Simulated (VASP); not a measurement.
# C in VASP: further runs

C is run at these levels: PBE+D3(BJ), PBE; tasks: single point.

Program: VASP 6.6.1. These are calculated values, not measurements. Logs are shortened: lines on timing, memory, paths and dates and some standing lists are left out, and cuts for length are marked.

## Step 1: The cell of the first run

The cell holds a slab with vacuum, 4 atoms: a = 2.460 Å, b = 2.460 Å, c = 26.777 Å, α = 90.00°, β = 90.00°, γ = 60.00°.

## Step 2: Single point, PBE+D3(BJ)

The input, INCAR:

```
SYSTEM = C
PREC = Accurate
ENCUT = 520
EDIFF = 1E-6
ISMEAR = 0
SIGMA = 0.05
LREAL = .False.
LASPH = .True.
NELM = 120
ALGO = Normal
ISIF = 2
LWAVE = .False.
LCHARG = .False.
LDIPOL = .True.
IDIPOL = 3
DIPOL = 0.5 0.5 0.500
GGA = PE
IVDW = 12
NBANDS = 16
GGA_COMPAT = .False.
NELMDL = -8
```

The input, KPOINTS:

```
regular mesh
0
Gamma
  15 15 1
  0 0 0
```

The input, POSCAR:

```
C
1.0
    2.4600000000      0.0000000000      0.0000000000
    1.2300000000      2.1304224900      0.0000000000
    0.0000000000      0.0000000000     26.7766666130
C
4
Direct
    0.0000000000      0.0000000000      0.4367297402
    0.6666666670      0.6666666670      0.4373957421
    0.6666666670      0.6666666670      0.5632702598
    0.3333333330      0.3333333330      0.5619382550
```

Potentials or basis: VASP PAW PBE potentials, release 64 (C).

Command:

```
$ cat potpaw_PBE.64/C/POTCAR > POTCAR
$ mpirun -np 1 vasp_std > vasp.out
```

OUTCAR:

```text
SYSTEM = C
   PREC = Accurate
   ENCUT = 520
   EDIFF = 1E-6
   ISMEAR = 0
   LREAL = .False.
   LASPH = .True.
   NELM = 120
   ISIF = 2
   GGA = PE
   IVDW = 12
   NELMDL = -8
 IVDW          = 12

 ion  position               nearest neighbor table
   1  0.000  0.000  0.437-   2 1.42   2 1.42   2 1.42
   2  0.667  0.667  0.437-   1 1.42   1 1.42   1 1.42
   3  0.667  0.667  0.563-   4 1.42   4 1.42   4 1.42
   4  0.333  0.333  0.562-   3 1.42   3 1.42   3 1.42

  LATTYP: Found a hexagonal cell.
 ALAT       =     2.4599999971
 C/A-ratio  =    10.8848238391

  Lattice vectors:

 A1 = (  -1.2300000000,  -2.1304224900,   0.0000000000)
 A2 = (   2.4600000000,   0.0000000000,   0.0000000000)
 A3 = (   0.0000000000,   0.0000000000,  26.7766666130)

Analysis of symmetry for initial positions (statically):
=====================================================================
 Subroutine PRICEL returns:
 Original cell was already a primitive cell.

 Routine SETGRP: Setting up the symmetry group for a
 hexagonal supercell.

 Subroutine GETGRP returns: Found  6 space group operations
 (whereof  6 operations were pure point group operations)
 out of a pool of 24 trial point group operations.

The static configuration has the point symmetry C_3v.

Analysis of symmetry for dynamics (positions and initial velocities):
=====================================================================
 Subroutine PRICEL returns:
 Original cell was already a primitive cell.

 Routine SETGRP: Setting up the symmetry group for a
 hexagonal supercell.

 Subroutine GETGRP returns: Found  6 space group operations
 (whereof  6 operations were pure point group operations)
 out of a pool of 24 trial point group operations.

The dynamic configuration has the point symmetry C_3v.

 Subroutine INISYM returns: Found  6 space group operations
 (whereof  6 operations are pure point group operations),
 and found     1 'primitive' translations

----------------------------------------------------------------------------------------

                                     Primitive cell

  volume of cell :     140.3322

  direct lattice vectors                    reciprocal lattice vectors
     2.460000000  0.000000000  0.000000000     0.406504065 -0.234695232  0.000000000
     1.230000000  2.130422490  0.000000000     0.000000000  0.469390463  0.000000000
[... 98 lines left out ...]
   TEBEG  =    0.0;   TEEND  =   0.0 temperature during run
   PSTRESS=    0.0 pullay stress
   NELECT =      16.0000    total number of electrons
   NUPDOWN=      -1.0000    fix difference up-down
   EMIN   =  10.00;   EMAX   =-10.00  energy-range for DOS
   EFERMI =   0.00;   METHOD = LEGACY
   ISMEAR =     0;   SIGMA  =   0.05  broadening in eV -4-tet -1-fermi 0-gaus
   EFERMI_NEDOS =   21; number of points for ismear=-14 and -15
   IALGO  =     38    algorithm
   IMIX   =      4    mixing-type and parameters
     AMIX     =   0.40;   BMIX     =  1.00
     AMIX_MAG =   1.60;   BMIX_MAG =  1.00
  volume/ion in A,a.u.               =      35.08       236.75
  Fermi-wavevector in a.u.,A,eV,Ry     =   0.793833  1.500126  8.573990  0.630171
  Thomas-Fermi vector in A             =   1.899846
   LORBIT       =      0    0 simple, 1 ext, 2 COOP (PROOUT), +10 PAW based schemes
   GGA     = PE    functional components
   LHFCALC =     F    Hartree Fock is set to
   AEXX    =    0.0000 exact exchange contribution
   IVDW    =    12    specifies the selected vdW correction
   LEPSILON=     F    determine dielectric tensor
   LRPA    =     F    only Hartree local field effects (RPA)
 non-spin polarized calculation
 Gauss-broadening in eV      SIGMA  =   0.05
  energy-cutoff  :      520.00
  volume of cell :      140.33
 maximum number of plane-waves:      3832
   NGX =  9   NGY =  9   NGZ = 99

 dipolmoment           0.000000      0.000000     -0.000004 electrons x Angstroem

 number of electron      15.9999995 magnetization

 dipolmoment           0.000000      0.000000      0.000004 electrons x Angstroem

 Free energy of the ion-electron system (eV)
  ---------------------------------------------------
  ext. energy  EPLUGINS =         0.00000000
  ---------------------------------------------------
  free energy    TOTEN  =       -36.85726596 eV

  energy without entropy =      -36.85676536  energy(sigma->0) =      -36.85701566

 E-fermi :  -2.0095     XC(G=0):  -2.9315

 val. band max:       -2.0116355065   @ k =  -0.3333   0.3333   0.0000
 cond. band min:      -2.0073919227   @ k =  -0.3333   0.3333   0.0000
 fundamental gap:      0.0042435839
 Fermi energy:        -2.0095137148

 k-point     1 :       0.0000    0.0000    0.0000
  band No.  band energies     occupation
      1     -21.6443      2.00000
      2     -21.4963      2.00000
      3     -10.1282      2.00000
      4      -9.1653      2.00000
      5      -5.0295      2.00000
      6      -5.0295      2.00000
[... 433 lines left out ...]
      3     -14.7248      2.00000
      4     -14.6908      2.00000
      5     -10.8857      2.00000
      6     -10.8345      2.00000
[... 8 lines left out ...]
     15       9.9660      0.00000
     16      10.0843      0.00000

 [... further k-points ...]

------------------------ aborting loop because EDIFF is reached ----------------------------------------

 vacuum level on the upper side and lower side of the slab       (xc-potential included)        -0.009        -0.009

 Edisp (eV)   -0.47858

 E8    (eV) :    -0.1433

  FORCE on cell =-STRESS in cart. coord.  units (eV):
  Direction    XX          YY          ZZ          XY          YZ          ZX
  --------------------------------------------------------------------------------------
  -------------------------------------------------------------------------------------
  Total       0.77464     0.77464    -0.01067     0.00000     0.00000    -0.00000
  in kB       8.84414     8.84414    -0.12185     0.00000     0.00000    -0.00000
  external pressure =        5.86 kB  Pullay stress =        0.00 kB

 VOLUME and BASIS-vectors are now :
 -----------------------------------------------------------------------------
  energy-cutoff  :      520.00
  volume of cell :      140.33
      direct lattice vectors                 reciprocal lattice vectors
     2.460000000  0.000000000  0.000000000     0.406504065 -0.234695232  0.000000000
     1.230000000  2.130422490  0.000000000     0.000000000  0.469390463  0.000000000
     0.000000000  0.000000000 26.776666613     0.000000000  0.000000000  0.037345948

 POSITION                                       TOTAL-FORCE (eV/Angst)
 -----------------------------------------------------------------------------------
      0.00000      0.00000     11.69417         0.000000     -0.000000      0.282945
      2.46000      1.42028     11.71200        -0.000000      0.000000     -0.294083
      2.46000      1.42028     15.08250        -0.000000      0.000000     -0.599641
      1.23000      0.71014     15.04683        -0.000000      0.000000      0.610779
 -----------------------------------------------------------------------------------
    total drift:                               -0.000000     -0.000000     -0.000120

  FREE ENERGIE OF THE ION-ELECTRON SYSTEM (eV)
  ---------------------------------------------------
  free  energy   TOTEN  =       -37.3358509329 eV

  energy  without entropy=      -37.3353503333  energy(sigma->0) =      -37.33560063

 vacuum level on the upper side and lower side of the slab         2.239         2.239
```

OSZICAR:

```text
N       E                     dE             d eps       ncg     rms          rms(c)
DAV:   1     0.114903249047E+03    0.11490E+03   -0.61669E+03   880   0.759E+02
DAV:   2    -0.259708450732E+02   -0.14087E+03   -0.12316E+03  1320   0.178E+02
DAV:   3    -0.390823622124E+02   -0.13112E+02   -0.13003E+02  1160   0.623E+01
[... 16 lines left out ...]
DAV:  20    -0.368572194644E+02   -0.37866E-04   -0.68551E-07  1040   0.483E-03    0.145E-03
DAV:  21    -0.368572529490E+02   -0.33485E-04   -0.15881E-06  1072   0.435E-03    0.622E-04
DAV:  22    -0.368572590596E+02   -0.61106E-05   -0.47712E-08   840   0.118E-03    0.294E-04
DAV:  23    -0.368572651776E+02   -0.61180E-05   -0.96981E-08   784   0.104E-03    0.134E-04
DAV:  24    -0.368572659593E+02   -0.78169E-06   -0.92974E-09   840   0.424E-04
   1 F= -.37335851E+02 E0= -.37335601E+02  d E =-.500600E-03
```

stdout:

```text
POSCAR found type information on POSCAR C
 POSCAR found :  1 types and       4 ions
 scaLAPACK will be used
 LDA part: xc-table for (Slater+PW92), standard interpolation
 POSCAR, INCAR and KPOINTS ok, starting setup
 FFT: planning ... GRIDC
 FFT: planning ... GRID_SOFT
 FFT: planning ... GRID
 WAVECAR not read
 entering main loop
```

It took 81 s on 1 thread of Intel Xeon 8481C, shared host; peak memory 0.25 GiB.

What came out:

```
Free energy                : -37.3359 eV
Largest force              : 0.611 eV/Å
Band gap on the k mesh     : zero (filled and empty bands touch)
Dispersion energy per atom : -0.120 eV
```

Forces in eV/Å, atoms in the order of the input:
```
C    0.000  0.000  0.283
C    0.000  0.000 -0.294
C    0.000  0.000 -0.600
C    0.000  0.000  0.611
```

## Step 3: Single point, PBE

This run uses another cell than the first one.

The input, INCAR:

```
ALGO     = Normal         # electronic algorithm
DIPOL    = 0.5 0.5 0.500
EDIFF    = 1E-6           # SCF threshold, eV
ENCUT    = 520            # plane-wave cutoff, eV
GGA      = PE             # functional
GGA_COMPAT= False        
IDIPOL   = 3            
ISIF     = 2              # what is computed and relaxed
ISMEAR   = 0              # smearing method
LASPH    = True           # aspherical terms in the spheres
LCHARG   = False          # write CHGCAR
LDIPOL   = True         
LREAL    = False          # projectors in reciprocal space
LWAVE    = False          # write WAVECAR
NBANDS   = 16             # bands
NELM     = 120            # most SCF steps
NELMDL   = -8           
PREC     = Accurate       # precision mode
SIGMA    = 0.05           # smearing width, eV
```

The input, KPOINTS:

```
k-points
0
Gamma
  6 6 1
```

The input, POSCAR:

```
C
1.0
    2.4653353950      0.0000000000      0.0000000000
    1.2326676980      2.1350430810      0.0000000000
    0.0000000000      0.0000000000     26.7872073960
C
4
Direct
    0.0000000000      0.0000000000      0.4366562619
    0.6666666667      0.6666666667      0.4366755793
    0.6666666667      0.6666666667      0.5633193328
    0.3333333333      0.3333333333      0.5633437381
```

Potentials or basis: VASP PAW PBE potentials, release 64 (C).

Command:

```
$ cat potpaw_PBE.64/C/POTCAR > POTCAR
$ mpirun -np 1 vasp_std > vasp.out
```

OUTCAR:

```text
EDIFF = 1E-6
   ENCUT = 520
   GGA = PE
   ISIF = 2
   ISMEAR = 0
   LASPH = True
   LREAL = False
   NELM = 120
   NELMDL = -8
   PREC = Accurate

 ion  position               nearest neighbor table
   1  0.000  0.000  0.437-   2 1.42   2 1.42   2 1.42
   2  0.667  0.667  0.437-   1 1.42   1 1.42   1 1.42
   3  0.667  0.667  0.563-   4 1.42   4 1.42   4 1.42
   4  0.333  0.333  0.563-   3 1.42   3 1.42   3 1.42

  LATTYP: Found a hexagonal cell.
 ALAT       =     2.4653353953
 C/A-ratio  =    10.8655428575

  Lattice vectors:

 A1 = (  -1.2326676980,  -2.1350430810,   0.0000000000)
 A2 = (   2.4653353950,   0.0000000000,   0.0000000000)
 A3 = (   0.0000000000,   0.0000000000,  26.7872073960)

Analysis of symmetry for initial positions (statically):
=====================================================================
 Subroutine PRICEL returns:
 Original cell was already a primitive cell.

 Routine SETGRP: Setting up the symmetry group for a
 hexagonal supercell.

 Subroutine GETGRP returns: Found 12 space group operations
 (whereof  6 operations were pure point group operations)
 out of a pool of 24 trial point group operations.

The static configuration has the point symmetry C_3v.
 The point group associated with its full space group is D_3d.

Analysis of symmetry for dynamics (positions and initial velocities):
=====================================================================
 Subroutine PRICEL returns:
 Original cell was already a primitive cell.

 Routine SETGRP: Setting up the symmetry group for a
 hexagonal supercell.

 Subroutine GETGRP returns: Found 12 space group operations
 (whereof  6 operations were pure point group operations)
 out of a pool of 24 trial point group operations.

The dynamic configuration has the point symmetry C_3v.
 The point group associated with its full space group is D_3d.

 Subroutine INISYM returns: Found 12 space group operations
 (whereof  6 operations are pure point group operations),
 and found     1 'primitive' translations

----------------------------------------------------------------------------------------

                                     Primitive cell

  volume of cell :     140.9971

  direct lattice vectors                    reciprocal lattice vectors
     2.465335395  0.000000000  0.000000000     0.405624323 -0.234187312  0.000000000
     1.232667698  2.135043081  0.000000000     0.000000000  0.468374624  0.000000000
     0.000000000  0.000000000 26.787207396     0.000000000  0.000000000  0.037331252

  length of vectors
     2.465335395  2.465335395 26.787207396     0.468374624  0.468374624  0.037331252

  position of ions in fractional coordinates (direct lattice)
     0.000000000  0.000000000  0.436656262
     0.666666667  0.666666667  0.436675579
     0.666666667  0.666666667  0.563319333
     0.333333333  0.333333333  0.563343738

  ion indices of the primitive-cell ions
   primitive index   ion index
                 1           1
                 2           2
                 3           3
                 4           4

[... 30 lines left out ...]
  0.333333  0.000000  0.000000      6.000000
  0.500000  0.000000  0.000000      3.000000
  0.333333  0.166667  0.000000      6.000000
  0.500000  0.166667  0.000000     12.000000
 -0.333333  0.333333  0.000000      2.000000
   k-points           NKPTS =      7   k-points in BZ     NKDIM =      7   number of bands    NBANDS=     16
   number of dos      NEDOS =    301   number of ions     NIONS =      4
   total plane-waves  NPLWV =  64800
   dimension x,y,z NGX =    18 NGY =   18 NGZ =  200
   dimension x,y,z NGXF=    36 NGYF=   36 NGZF=  400
   ions per type =               4
   NGX,Y,Z   is equivalent  to a cutoff of  12.14, 12.14, 12.41 a.u.
   NGXF,Y,Z  is equivalent  to a cutoff of  24.28, 24.28, 24.82 a.u.
 SYSTEM =  unknown system
   PREC   = accura    normal or accurate (medium, high low for compatibility)
   ISTART =      0    job   : 0-new  1-cont  2-samecut
   ICHARG =      2    charge: 1-file 2-atom 10-const
   ISPIN  =      1    spin polarized calculation?
   LNONCOLLINEAR =      F non collinear calculations
   LSORBIT =      F    spin-orbit coupling
   LASPH  =      T    aspherical Exc in radial PAW
   ENCUT  =  520.0 eV  38.22 Ry    6.18 a.u.   4.58  4.58 49.81*2*pi/ulx,y,z
   NELM   =    120;   NELMIN=  2; NELMDL= -8     # of ELM steps
   EDIFF  = 0.1E-05   stopping-criterion for ELM
   LREAL  =      F    real-space projection
   EDIFFG = 0.1E-04   stopping-criterion for IOM
   NSW    =      0    number of steps for IOM
   IBRION =     -1    ionic relax: 0-MD 1-quasi-New 2-CG
   NFREE  =      0    steps in history (QN), initial steepest desc. (CG)
   ISIF   =      2    stress and relaxation
   ISYM   =      2    0-nonsym 1-usesym 2-fastsym
   POTIM  = 0.5000    time-step for ionic-motion
   TEBEG  =    0.0;   TEEND  =   0.0 temperature during run
   PSTRESS=    0.0 pullay stress
   NELECT =      16.0000    total number of electrons
   NUPDOWN=      -1.0000    fix difference up-down
   EMIN   =  10.00;   EMAX   =-10.00  energy-range for DOS
   EFERMI =   0.00;   METHOD = LEGACY
   ISMEAR =     0;   SIGMA  =   0.05  broadening in eV -4-tet -1-fermi 0-gaus
   EFERMI_NEDOS =   21; number of points for ismear=-14 and -15
   IALGO  =     38    algorithm
   IMIX   =      4    mixing-type and parameters
     AMIX     =   0.40;   BMIX     =  1.00
     AMIX_MAG =   1.60;   BMIX_MAG =  1.00
  volume/ion in A,a.u.               =      35.25       237.87
  Fermi-wavevector in a.u.,A,eV,Ry     =   0.792583  1.497765  8.547016  0.628188
  Thomas-Fermi vector in A             =   1.898350
   LORBIT       =      0    0 simple, 1 ext, 2 COOP (PROOUT), +10 PAW based schemes
   GGA     = PE    functional components
   LHFCALC =     F    Hartree Fock is set to
   AEXX    =    0.0000 exact exchange contribution
   IVDW    =     0    specifies the selected vdW correction
   LEPSILON=     F    determine dielectric tensor
   LRPA    =     F    only Hartree local field effects (RPA)
 non-spin polarized calculation
 Gauss-broadening in eV      SIGMA  =   0.05
  energy-cutoff  :      520.00
  volume of cell :      141.00
 maximum number of plane-waves:      3836
   NGX =  9   NGY =  9   NGZ = 99

 number of electron      15.9999996 magnetization

 dipolmoment           0.000000      0.000000      0.000532 electrons x Angstroem

 Free energy of the ion-electron system (eV)
  ---------------------------------------------------
  ext. energy  EPLUGINS =         0.00000000
  ---------------------------------------------------
  free energy    TOTEN  =       -36.79778177 eV

  energy without entropy =      -36.79467315  energy(sigma->0) =      -36.79622746

 E-fermi :  -2.0250     XC(G=0):  -2.9335

 val. band max:       -2.0295364305   @ k =  -0.3333   0.3333   0.0000
 cond. band min:      -2.0204515859   @ k =  -0.3333   0.3333   0.0000
 fundamental gap:      0.0090848446
 Fermi energy:        -2.0249940082

 k-point     1 :       0.0000    0.0000    0.0000
  band No.  band energies     occupation
      1     -21.6091      2.00000
      2     -21.4711      2.00000
      3     -10.0845      2.00000
      4      -9.1652      2.00000
      5      -5.0595      2.00000
      6      -5.0595      2.00000
[... 110 lines left out ...]
      3     -14.6071      2.00000
      4     -14.5702      2.00000
      5     -12.5785      2.00000
      6     -12.5694      2.00000
[... 8 lines left out ...]
     15      10.9258      0.00000
     16      11.6759      0.00000

------------------------ aborting loop because EDIFF is reached ----------------------------------------

 vacuum level on the upper side and lower side of the slab       (xc-potential included)        -0.000        -0.018

  FORCE on cell =-STRESS in cart. coord.  units (eV):
  Direction    XX          YY          ZZ          XY          YZ          ZX
  --------------------------------------------------------------------------------------
  -------------------------------------------------------------------------------------
  Total        0.3829666      0.3829666      0.1775064      0.0000000      0.0000000     -0.0000000
  in kB        4.3517249      4.3517249      2.0170395      0.0000000      0.0000000     -0.0000000
  external PRESSURE =       3.5734964 kB  Pullay stress =       0.0000000 kB

 VOLUME and BASIS-vectors are now :
 -----------------------------------------------------------------------------
  energy-cutoff  :      520.00
  volume of cell :      141.00
      direct lattice vectors                 reciprocal lattice vectors
     2.465335395  0.000000000  0.000000000     0.405624323 -0.234187312  0.000000000
     1.232667698  2.135043081  0.000000000     0.000000000  0.468374624  0.000000000
     0.000000000  0.000000000 26.787207396     0.000000000  0.000000000  0.037331252

 POSITION                                       TOTAL-FORCE (eV/Angst)
 -----------------------------------------------------------------------------------
      0.00000      0.00000     11.69680         0.000000      0.000000     -0.057111
      2.46534      1.42336     11.69732         0.000000     -0.000000     -0.001440
      2.46534      1.42336     15.08975         0.000000      0.000000      0.001440
      1.23267      0.71168     15.09041        -0.000000     -0.000000      0.057111
 -----------------------------------------------------------------------------------
    total drift:                               -0.000000     -0.000000      0.121587

  FREE ENERGIE OF THE ION-ELECTRON SYSTEM (eV)
  ---------------------------------------------------
  free  energy   TOTEN  =       -36.7977817686 eV

  energy  without entropy=      -36.7946731451  energy(sigma->0) =      -36.79622746

 vacuum level on the upper side and lower side of the slab         2.210         2.194
```

Wall time 32 s (1 thread of Intel Xeon 8481C, shared host); peak memory 0.23 GiB.

What came out:

| Property | Result |
| --- | --- |
| Free energy | -36.7978 eV |
| Largest force | 0.057 eV/Å |

Forces in eV/Å, atoms in the order of the input:
```
C    0.000  0.000 -0.057
C    0.000  0.000 -0.001
C    0.000  0.000  0.001
C    0.000  0.000  0.057
```

Caveat: the k points lie up to 0.49 Å⁻¹ apart.
